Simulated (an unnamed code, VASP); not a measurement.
# Ag4W11: VASP beside the unnamed code, part 2 of 2

Wanted: the spread between two codes on one cell, functional and k mesh. The structure shown is the end of the VASP relaxation below.

VASP 6.6.1 and the unnamed code.

So far: The structure; VASP: relaxation, PBE.

## Step 3: unnamed code: single point, PBE

Level of this step: the unnamed code beside VASP: Kohn-Sham DFT, plane waves, PBE (unnamed code).

The unnamed code runs on its default PAW (the set named soft_2) files.

The same cell, functional, mesh and smearing now go to the unnamed code, which takes its cutoff from its data sets.

input.yaml reads:

```yaml
crystal:
  lattice:
    - [-4.00137081, 4.00137081, 4.00137081]
    - [4.00137081, -4.00137081, 4.00137081]
    - [4.00137081, 4.00137081, -4.00137081]
  atoms:
    - { symbol: W, position: [0.49969343, 0.75001585, 0.24906063] }
    - { symbol: W, position: [0.49992467, 0.24997652, 0.74904452] }
    - { symbol: W, position: [0.99951553, 0.74956501, 0.74892133] }
    - { symbol: W, position: [0.252582, 0.99056437, 0.2432252] }
    - { symbol: W, position: [0.74678082, 0.50941511, 0.25486547] }
    - { symbol: W, position: [0.74627134, 0.99066258, 0.73709682] }
    - { symbol: W, position: [0.25355251, 0.50935968, 0.76149959] }
    - { symbol: W, position: [0.25326196, 0.24477218, 0.99053087] }
    - { symbol: W, position: [0.74612614, 0.7380002, 0.99052658] }
    - { symbol: W, position: [0.74660361, 0.25509053, 0.50808319] }
    - { symbol: W, position: [0.25338647, 0.76208808, 0.50804881] }
    - { symbol: Ag, position: [0.4681867, 0.48362886, 0.48342822] }
    - { symbol: Ag, position: [0.00056244, 0.01590727, 0.48437641] }
    - { symbol: Ag, position: [0.99952406, 0.48399625, 0.01465007] }
    - { symbol: Ag, position: [0.53135846, 0.01645035, 0.01525629] }
hamiltonian:
  xc: pbe
  pseudopotentials: { kind: paw }
kpoints:
  mp_grid: { grid: [3, 3, 3] }
scf:
  occupations: { method: methfessel_paxton, width: 0.15 }
  n_extra_bands: 7
output:
  forces: true
  eigenvalues: true
  write_density: true
  write_potential: true
  elf: true
  volumetric_format: npy
```

Started as:

```bash
dft run input.yaml --threads 4 --pin off --max-ram 9216MiB --backend cpu --events-out ev --progress --plain --runs-dir out
```

Numbers of over 12 decimals in the logs are rounded to 6 here.

What it wrote:

```text
scf.n_extra_bands = 7 over 115 filled bands (N_el = 230.0): the run solves 122 bands
Engine: dft, aarch64-unknown-linux-gnu
Pseudopotentials: kind: paw
Pseudopotential: W, paw, valence charge 14, recommended cutoff 420 eV (normal), W.paw
Pseudopotential: Ag, paw, valence charge 19, recommended cutoff 420 eV (normal), Ag.paw
Functional definition: PBE
  parameter kappa = 0.804
  parameter beta = 0.066725
  exchange = pbe_x(kappa = kappa, mu = beta*pi^2/3)
  correlation = pbe_c(beta = beta)
Crystal: 15 atoms, lattice volume = 256.263 Å³
Basis set: ecut = 420 eV, 5017 PW (Γ), exchange–correlation on 96×96×96 points (8 copies of the dense FFT grid, shifted against one another)
Bands: 122, of which v1, the nominal top of the filled ones, is band 115 counted from 1 (114 counted from 0)
Symmetry: 1 space group operations
Space group: P1 (ITA 1), of the structure as read, at distance tolerance 6.4e-5 Å
k-points: 14 of 27 (time reversal used)
Non-local potential: W, projectors of the file, l = 0: 3, l = 1: 2, l = 2: 2, l = 3: 1
Non-local potential: Ag, projectors of the file, l = 0: 3, l = 1: 2, l = 2: 2, l = 3: 1
PAW form: soft (Blöchl's): semilocal exchange-correlation on the pseudo side does not see the compensation charge
PAW one-centre angular grid: W, 590 points (default); XC on 64 Gauss nodes
PAW one-centre angular grid: Ag, 590 points (default); XC on 64 Gauss nodes
Initial density: superposition of atomic densities (neutral atoms: chi_scale 0, normalization atom), corrected by the library's trained network
Initial wavefunctions: pseudopotential atomic-orbital guess
Functional: x = pbe(κ = 0.804, μ = 0.219515), c = pbe(β = 0.066725)
SCF iter   1: F=—  HF=-144584.693805 eV  |F-HF|=—  |Δ(HF+E_count)|=         —  Δρ=6.99e-3  dr2=1.99e-1  ethr=1.77e-3  ⟨swp⟩=5.0  Hψ=5849  notcnv=0
preconditioner: auto → Kerker (q_TF=auto, 2.680 Å⁻¹)  [metal: Δε(μ)=0.033 eV  Ē_g=4.364 eV  σ=0.150 eV  W_gap=0.18  n_scr=78 (ndim 8)  ℏωp=24.3 eV  f_vac=0.007  D(μ)=9.19/eV (n_scr^D=78)]
SCF iter   2: F=—  HF=-144584.673742 eV  |F-HF|=—  |Δ(HF+E_count)|=   2.01e-2  S|Δr|=    0.00e0  Δρ=3.33e-3  dr2=1.95e-2  ethr=8.65e-5  ⟨swp⟩=1.9  Hψ=2310  notcnv=0
SCF iter   3: F=—  HF=-144584.672238 eV  |F-HF|=—  |Δ(HF+E_count)|=   1.50e-3  S|Δr|=    0.00e0  Δρ=1.42e-3  dr2=4.66e-3  ethr=8.46e-6  ⟨swp⟩=2.2  Hψ=2303  notcnv=0
SCF iter   4: F=—  HF=-144584.671842 eV  |F-HF|=—  |Δ(HF+E_count)|=   3.96e-4  S|Δr|=    0.00e0  Δρ=2.29e-4  dr2=2.14e-4  ethr=2.02e-6  ⟨swp⟩=2.0  Hψ=2488  notcnv=0
SCF iter   5: F=—  HF=-144584.671828 eV  |F-HF|=—  |Δ(HF+E_count)|=   1.39e-5  S|Δr|=    0.00e0  Δρ=1.42e-4  dr2=1.21e-4  ethr=9.33e-8  ⟨swp⟩=2.0  Hψ=2497  notcnv=0
SCF iter   6: F=—  HF=-144584.671793 eV  |F-HF|=—  |Δ(HF+E_count)|=   3.45e-5  S|Δr|=    0.00e0  Δρ=3.71e-5  dr2=5.87e-6  ethr=5.24e-8  ⟨swp⟩=2.0  Hψ=2177  notcnv=0
SCF iter   7: F=—  HF=-144584.671384 eV  |F-HF|=—  |Δ(HF+E_count)|=   4.09e-4  S|Δr|=    0.00e0  Δρ=1.55e-5  dr2=1.75e-6  ethr=2.55e-9  ⟨swp⟩=2.0  Hψ=2485  notcnv=0
SCF iter   8: F=—  HF=-144584.671384 eV  |F-HF|=—  |Δ(HF+E_count)|=   8.24e-8  S|Δr|=    0.00e0  Δρ=1.33e-5  dr2=1.23e-6  ethr=7.59e-10  ⟨swp⟩=2.0  Hψ=2483  notcnv=0
SCF iter   9: F=—  HF=-144584.671384 eV  |F-HF|=—  |Δ(HF+E_count)|=   5.77e-8  S|Δr|=    0.00e0  Δρ=4.01e-6  dr2=1.08e-7  ethr=5.34e-10  ⟨swp⟩=2.0  Hψ=2188  notcnv=0
SCF iter  10: F=-144584.671384 eV  HF=-144584.671384 eV  |F-HF|=2.09e-8  |Δ(HF+E_count)|=   1.47e-8  S|Δr|=    0.00e0  Δρ=2.79e-6  dr2=2.70e-8  ethr=4.35e-11  ⟨swp⟩=10.1  Hψ=12182  notcnv=0
SCF 1 converged in 10 iterations: F = -144584.671384 eV  dr2 = 2.70e-8
  greatest PAW one-centre occupation: 1.001 electrons in one spin orbital (limit 2), on the Ag atom at site 12 (counted from 0), in its partial waves of l = 0
SCF converged after 10 iterations
Stability not checked: this state was not tested for a lower state beside it, because cold or Methfessel-Paxton smearing, or corrected tetrahedra, fill the levels in a way that the test cannot read (fill_not_monotonic; see scf.lower_state_search)
Free energy (F): -144584.671384 eV
Harris-Foulkes:  -144584.671384 eV  (|F-HF|=2.09e-8)
Internal energy: -144584.673750 eV  (E = F + TS)
E sigma→0 (E₀):  -144584.671976 eV
Entropy (-TS):   0.002366 eV (0.158 meV/atom)
Fermi energy:    19.702399 eV
--- Per-component energies (eV) ---
  E_band       = -2100.727729
  E_kinetic    = 7034.500526
  E_local      = -17371.730612  (includes V_loc(G=0)·N_el)
  E_nonlocal   = 320.321163
  E_hartree    = 7236.292135
  E_xc         = -3669.435178
  E_vxc        = -3558.753200  (∫ρ·V_xc dr)
  E_paw        = -109781.452903  (= ΣΔE_a)
  E_vpaw       = -2997.662201  (= ΣTr[D̂ρ^β])
  E_aug_tail   = 0.000494  (compensation charges beyond the density's cutoff)
  E_ewald      = -28353.169375
  E_smearing   = 0.002366  (= −TS)
  E_closure    = 0.000000  (closes the sum)
  Σ components = -144584.671384   (vs F -144584.671384, Δ=0.00e0)
--- Forces (eV/Å), atoms counted from 1 ---
  atom   1  W      0.00893640     0.02446667    -0.00176803
  atom   2  W      0.00559041     0.01317859    -0.00528396
  atom   3  W      0.01584457     0.01187240     0.00983165
  atom   4  W      0.03906703    -0.06814027     0.01287325
  atom   5  W     -0.03947750     0.07159473    -0.02183819
  atom   6  W      0.02990420     0.06820944     0.01581216
  atom   7  W     -0.03128055    -0.07267185    -0.02616770
  atom   8  W      0.02418731    -0.00185140    -0.07929168
  atom   9  W      0.02550505     0.01559456     0.08447405
  atom  10  W     -0.02854715    -0.01526788     0.07519220
  atom  11  W     -0.03236788    -0.00366647    -0.07392709
  atom  12  Ag    -0.00509352    -0.01433029     0.03043035
  atom  13  Ag    -0.00247166    -0.03708690    -0.01403140
  atom  14  Ag     0.00209645     0.00638249     0.00644111
  atom  15  Ag    -0.01189047     0.00171514    -0.01274478
  max |Σ_I F_I| component: 2.67e-6 eV/Å
--- Band table (eV; the first three rows and the last of 14) ---
  k-point 0: bands = [... 111 lower, 19.3917, 19.6748, 19.6770, 19.7501, 20.3530, 20.4190, 20.4227, 20.4344, ... 3 higher]
  k-point 1: bands = [... 111 lower, 18.9169, 19.1733, 19.1778, 19.8172, 20.0654, 20.1396, 20.4205, 20.4321, ... 3 higher]
  k-point 2: bands = [... 111 lower, 18.9195, 19.1726, 19.1765, 19.8233, 20.0647, 20.1432, 20.4173, 20.4231, ... 3 higher]
  k-point 13: bands = [... 111 lower, 19.2939, 19.4703, 19.4755, 19.7775, 19.7845, 20.0326, 20.0817, 20.0839, ... 3 higher]
```

Run time: 17 s. Hardware: 4 threads of Arm Neoverse V2, shared host; peak memory 1.1 GiB.

## Step 4: Differences

Known differences besides the potentials themselves: the data sets hold 230 valence electrons in the unnamed code (default PAW (the set named soft_2) files) and 110 in VASP; the cutoff is 420 eV in the unnamed code and 280 eV in VASP (PREC = Normal, projectors in real space); VASP leaves aspherical gradient terms in its spheres out (LASPH is not set), the unnamed code keeps them. Total energies have different zeros and are not compared.

At this near-relaxed geometry the largest component of a force difference is 87 meV/Å. VASP's last cycles still show a density residual of 4e-03, so its state may not be settled.

## Step 5: Further runs

Further runs change the set-up of one program: the unnamed code's method, potentials or start, or VASP's data sets, cutoff or form of LDA. The table gives the unnamed code less VASP for each quantity, since a change that brings one quantity closer may part another.

| run | r.m.s. force difference (meV/Å) |
| --- | --- |
| as above | 42 |
| norm-conserving potentials (cutoff 1007 eV) | 45 |

The further unnamed-code run took 52 s on 4 threads of Arm Neoverse V2, shared host.

## Step 6: Outcome

```
r.m.s. force difference (single point, PBE) : 42 meV/Å
```

What this shows: The r.m.s. force difference is 42 meV/Å (single point, PBE), beyond the 12 meV/Å picked in this series as the mark of a large difference. For single point, PBE, no further run moves any of the tabulated differences by more than a quarter of its size. 1 further run of this series is not shown here. Such differences can come from data sets, numerical settings and the points named under the comparisons, not from the functional's error against experiment.

[Lines on the potential files, build, host, timing and source positions are cut from VASP's logs without a mark.]

[Logs are printed without paths, hosts, clocks, repeated set-up lines and the standing remarks that a program may print on its own settings, such as how far it seeks lower states.]

[Hosts, paths, dates, database ids (printed as entryN), source tags and the programs' standing remarks are cut or masked in the printed files.]
